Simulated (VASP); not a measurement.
# YCuAs2 (P4/nmm) in VASP: single point with PBE+D3(BJ)

Aim: the single point of YCuAs2 with PBE+D3(BJ).

Everything below comes from runs of VASP 6.6.1. Logs are shortened: lines on timing, memory, paths and dates and some standing lists are left out, and cuts for length are marked.

### 1 The cell of the first run

The structure is tetragonal, space group P4/nmm (No. 129). Conventional cell: a = 3.864 Å, b = 3.864 Å, c = 9.685 Å, α = 90.00°, β = 90.00°, γ = 90.00°. Within 3.9 Å of Y (site symmetry 4mm) lie 8 As at 2.90 to 3.00 Å and 4 Cu at 3.20 Å and 4 Y at 3.86 Å. Within 3.3 Å of Cu (site symmetry -4m2) lie 4 As at 2.49 Å and 4 Cu at 2.73 Å and 4 Y at 3.20 Å. As (site symmetry -4m2) has 4 As at 2.73 Å and 4 Y at 3.00 Å within 3.6 Å. As (site symmetry 4mm) has 4 Cu at 2.49 Å and 4 Y at 2.90 Å within 3.3 Å.

### 2 Single point, PBE+D3(BJ)

Contents of INCAR:

```
SYSTEM = YCuAs2
PREC = Accurate
ENCUT = 520
EDIFF = 1E-6
ISMEAR = 0
SIGMA = 0.1
LREAL = .False.
LASPH = .True.
NELM = 100
ALGO = Fast
ISIF = 2
LWAVE = .False.
LCHARG = .True.
GGA = PE
IVDW = 12
LELF = .True.
LVHAR = .True.
NBANDS = 42
```

Contents of KPOINTS:

```
regular mesh
0
Gamma
  10 10 4
  0 0 0
```

Contents of POSCAR:

```
YCuAs2
1.0
    3.8640062262      0.0000000000      0.0000000000
    0.0000000000      3.8640062262      0.0000000000
    0.0000000000      0.0000000000      9.6852222131
Y Cu As
2 2 4
Direct
    0.0000000000      0.5000000000      0.7627620735
    0.5000000000      0.0000000000      0.2372379265
    0.5000000000      0.5000000000      0.5000000000
    0.0000000000      0.0000000000      0.5000000000
    0.0000000000      0.0000000000      0.0000000000
    0.5000000000      0.5000000000      0.0000000000
    0.0000000000      0.5000000000      0.3384813465
    0.5000000000      0.0000000000      0.6615186535
```

Potentials or basis: VASP PAW PBE potentials, release 64 (Y_sv, Cu, As).

The run is started by

```bash
$ cat potpaw_PBE.64/Y_sv/POTCAR potpaw_PBE.64/Cu/POTCAR potpaw_PBE.64/As/POTCAR > POTCAR
$ mpirun -np 1 vasp_std > vasp.out
```

OUTCAR:

```text
SYSTEM = YCuAs2
   PREC = Accurate
   ENCUT = 520
   EDIFF = 1E-6
   ISMEAR = 0
   LREAL = .False.
   LASPH = .True.
   NELM = 100
   ISIF = 2
   GGA = PE
   IVDW = 12
 IVDW          = 12

 ion  position               nearest neighbor table
   1  0.000  0.500  0.763-   8 2.90   8 2.90   8 2.90   8 2.90   6 3.00   6 3.00   5 3.00   5 3.00
                             3 3.20   4 3.20   4 3.20   3 3.20
   2  0.500  0.000  0.237-   7 2.90   7 2.90   7 2.90   7 2.90   6 3.00   5 3.00   5 3.00   6 3.00
                             4 3.20   3 3.20   4 3.20   3 3.20
   3  0.500  0.500  0.500-   7 2.49   8 2.49   8 2.49   7 2.49   4 2.73   4 2.73   4 2.73   4 2.73
                             1 3.20   2 3.20   2 3.20   1 3.20
   4  0.000  0.000  0.500-   7 2.49   8 2.49   7 2.49   8 2.49   3 2.73   3 2.73   3 2.73   3 2.73
                             2 3.20   1 3.20   2 3.20   1 3.20
   5  0.000  0.000  0.000-   6 2.73   6 2.73   6 2.73   6 2.73   2 3.00   2 3.00   1 3.00   1 3.00

   6  0.500  0.500  0.000-   5 2.73   5 2.73   5 2.73   5 2.73   2 3.00   1 3.00   1 3.00   2 3.00

   7  0.000  0.500  0.338-   3 2.49   4 2.49   4 2.49   3 2.49   2 2.90   2 2.90   2 2.90   2 2.90

   8  0.500  0.000  0.662-   3 2.49   4 2.49   3 2.49   4 2.49   1 2.90   1 2.90   1 2.90   1 2.90

  LATTYP: Found a simple tetragonal cell.
 ALAT       =     3.8640062262
 C/A-ratio  =     2.5065234490

  Lattice vectors:

 A1 = (   3.8640062262,   0.0000000000,   0.0000000000)
 A2 = (   0.0000000000,   3.8640062262,   0.0000000000)
 A3 = (   0.0000000000,   0.0000000000,   9.6852222131)

Analysis of symmetry for initial positions (statically):
=====================================================================
 Subroutine PRICEL returns:
 Original cell was already a primitive cell.

 Routine SETGRP: Setting up the symmetry group for a
 simple tetragonal supercell.

 Subroutine GETGRP returns: Found 16 space group operations
 (whereof  8 operations were pure point group operations)
 out of a pool of 16 trial point group operations.

The static configuration has the point symmetry D_2d.
 The point group associated with its full space group is D_4h.

Analysis of symmetry for dynamics (positions and initial velocities):
=====================================================================
 Subroutine PRICEL returns:
 Original cell was already a primitive cell.

 Routine SETGRP: Setting up the symmetry group for a
 simple tetragonal supercell.

 Subroutine GETGRP returns: Found 16 space group operations
 (whereof  8 operations were pure point group operations)
 out of a pool of 16 trial point group operations.

[... 123 lines left out ...]
   PSTRESS=    0.0 pullay stress
   NELECT =      64.0000    total number of electrons
   NUPDOWN=      -1.0000    fix difference up-down
   EMIN   =  10.00;   EMAX   =-10.00  energy-range for DOS
   EFERMI =   0.00;   METHOD = LEGACY
   ISMEAR =     0;   SIGMA  =   0.10  broadening in eV -4-tet -1-fermi 0-gaus
   EFERMI_NEDOS =   21; number of points for ismear=-14 and -15
   IALGO  =     68    algorithm
   IMIX   =      4    mixing-type and parameters
     AMIX     =   0.40;   BMIX     =  1.00
     AMIX_MAG =   1.60;   BMIX_MAG =  1.00
  volume/ion in A,a.u.               =      18.08       121.98
  Fermi-wavevector in a.u.,A,eV,Ry     =   1.247593  2.357610 21.177324  1.556489
  Thomas-Fermi vector in A             =   2.381719
   LORBIT       =      0    0 simple, 1 ext, 2 COOP (PROOUT), +10 PAW based schemes
   GGA     = PE    functional components
   LHFCALC =     F    Hartree Fock is set to
   AEXX    =    0.0000 exact exchange contribution
   IVDW    =    12    specifies the selected vdW correction
   LEPSILON=     F    determine dielectric tensor
   LRPA    =     F    only Hartree local field effects (RPA)
 non-spin polarized calculation
 RMM-DIIS sequential band-by-band and
 Gauss-broadening in eV      SIGMA  =   0.10
  energy-cutoff  :      520.00
  volume of cell :      144.61
 maximum number of plane-waves:      3952
 NGX is ok and might be reduce to    30
   NGX = 15   NGY = 15   NGZ = 37

 number of electron      63.9999982 magnetization

 Free energy of the ion-electron system (eV)
  ---------------------------------------------------
  ext. energy  EPLUGINS =         0.00000000
  ---------------------------------------------------
  free energy    TOTEN  =       -45.54980381 eV

  energy without entropy =      -45.53815925  energy(sigma->0) =      -45.54398153

 E-fermi :   6.0773     XC(G=0): -11.0645

 val. band max:        6.0532565633   @ k =   0.2000   0.0000   0.0000
 cond. band min:       6.0821421662   @ k =   0.4000   0.1000   0.0000
 fundamental gap:      0.0288856029
 Fermi energy:         6.0772656974

 k-point     1 :       0.0000    0.0000    0.0000
  band No.  band energies     occupation
      1     -36.1793      2.00000
      2     -36.1789      2.00000
      3     -16.3384      2.00000
      4     -16.2960      2.00000
      5     -16.1615      2.00000
      6     -16.1615      2.00000
[... 1069 lines left out ...]
     41      10.1802      0.00000
     42      10.6697      0.00000

 [... further k-points ...]

------------------------ aborting loop because EDIFF is reached ----------------------------------------

 Edisp (eV)   -3.97478

 E8    (eV) :    -1.8066

  FORCE on cell =-STRESS in cart. coord.  units (eV):
  Direction    XX          YY          ZZ          XY          YZ          ZX
  --------------------------------------------------------------------------------------
  -------------------------------------------------------------------------------------
  Total       0.22902     0.22902     0.17794     0.00000     0.00000     0.00000
  in kB       2.53748     2.53748     1.97155     0.00000     0.00000     0.00000
  external pressure =        2.35 kB  Pullay stress =        0.00 kB

 VOLUME and BASIS-vectors are now :
 -----------------------------------------------------------------------------
  energy-cutoff  :      520.00
  volume of cell :      144.61
      direct lattice vectors                 reciprocal lattice vectors
     3.864006226  0.000000000  0.000000000     0.258798755  0.000000000  0.000000000
     0.000000000  3.864006226  0.000000000     0.000000000  0.258798755  0.000000000
     0.000000000  0.000000000  9.685222213     0.000000000  0.000000000  0.103250083

 POSITION                                       TOTAL-FORCE (eV/Angst)
 -----------------------------------------------------------------------------------
      0.00000      1.93200      7.38752        -0.000000      0.000000      0.010336
      1.93200      0.00000      2.29770        -0.000000      0.000000     -0.010336
      1.93200      1.93200      4.84261         0.000000      0.000000      0.000000
      0.00000      0.00000      4.84261        -0.000000     -0.000000      0.000000
      0.00000      0.00000      0.00000        -0.000000      0.000000      0.000000
      1.93200      1.93200      0.00000        -0.000000     -0.000000      0.000000
      0.00000      1.93200      3.27827        -0.000000      0.000000     -0.034196
      1.93200      0.00000      6.40696        -0.000000      0.000000      0.034196
 -----------------------------------------------------------------------------------
    total drift:                                0.000000      0.000000      0.000000

  FREE ENERGIE OF THE ION-ELECTRON SYSTEM (eV)
  ---------------------------------------------------
  free  energy   TOTEN  =       -49.5245872068 eV

  energy  without entropy=      -49.5129426457  energy(sigma->0) =      -49.51876493
```

OSZICAR:

```text
N       E                     dE             d eps       ncg     rms          rms(c)
DAV:   1     0.550092316499E+03    0.55009E+03   -0.27368E+04  5292   0.167E+03
DAV:   2     0.150944470663E+02   -0.53500E+03   -0.51304E+03  5380   0.421E+02
DAV:   3    -0.441316385765E+02   -0.59226E+02   -0.55783E+02  7334   0.137E+02
[... 17 lines left out ...]
RMM:  21    -0.455497941052E+02   -0.96769E-05   -0.97304E-05  8428   0.260E-02    0.578E-03
RMM:  22    -0.455497988106E+02   -0.47053E-05   -0.47719E-05  7974   0.206E-02    0.251E-03
RMM:  23    -0.455498015104E+02   -0.26998E-05   -0.28031E-05  7403   0.159E-02    0.182E-03
RMM:  24    -0.455498029447E+02   -0.14343E-05   -0.13944E-05  6791   0.128E-02    0.684E-04
RMM:  25    -0.455498038116E+02   -0.86685E-06   -0.82335E-06  6433   0.109E-02
   1 F= -.49524587E+02 E0= -.49518765E+02  d E =-.116446E-01
```

It took 10 min on 1 thread of Intel Xeon Platinum 8488C (Sapphire Rapids), shared host; peak memory 0.5 GiB.

Results:

```
Free energy                : -49.5246 eV
Pressure                   : 0.2 GPa
Largest force              : 0.034 eV/Å
Band gap on the k mesh     : zero (bands 32 and 33 overlap by 0.98 eV)
Dispersion energy per atom : -0.497 eV
```

Forces on the atoms (eV/Å):
```
Y    0.000  0.000  0.010
Y    0.000  0.000 -0.010
Cu   0.000  0.000  0.000
Cu   0.000  0.000  0.000
As   0.000  0.000  0.000
As   0.000  0.000  0.000
As   0.000  0.000 -0.034
As   0.000  0.000  0.034
```

The gap in the log of VASP goes by the Fermi energy; the results here count the filled bands.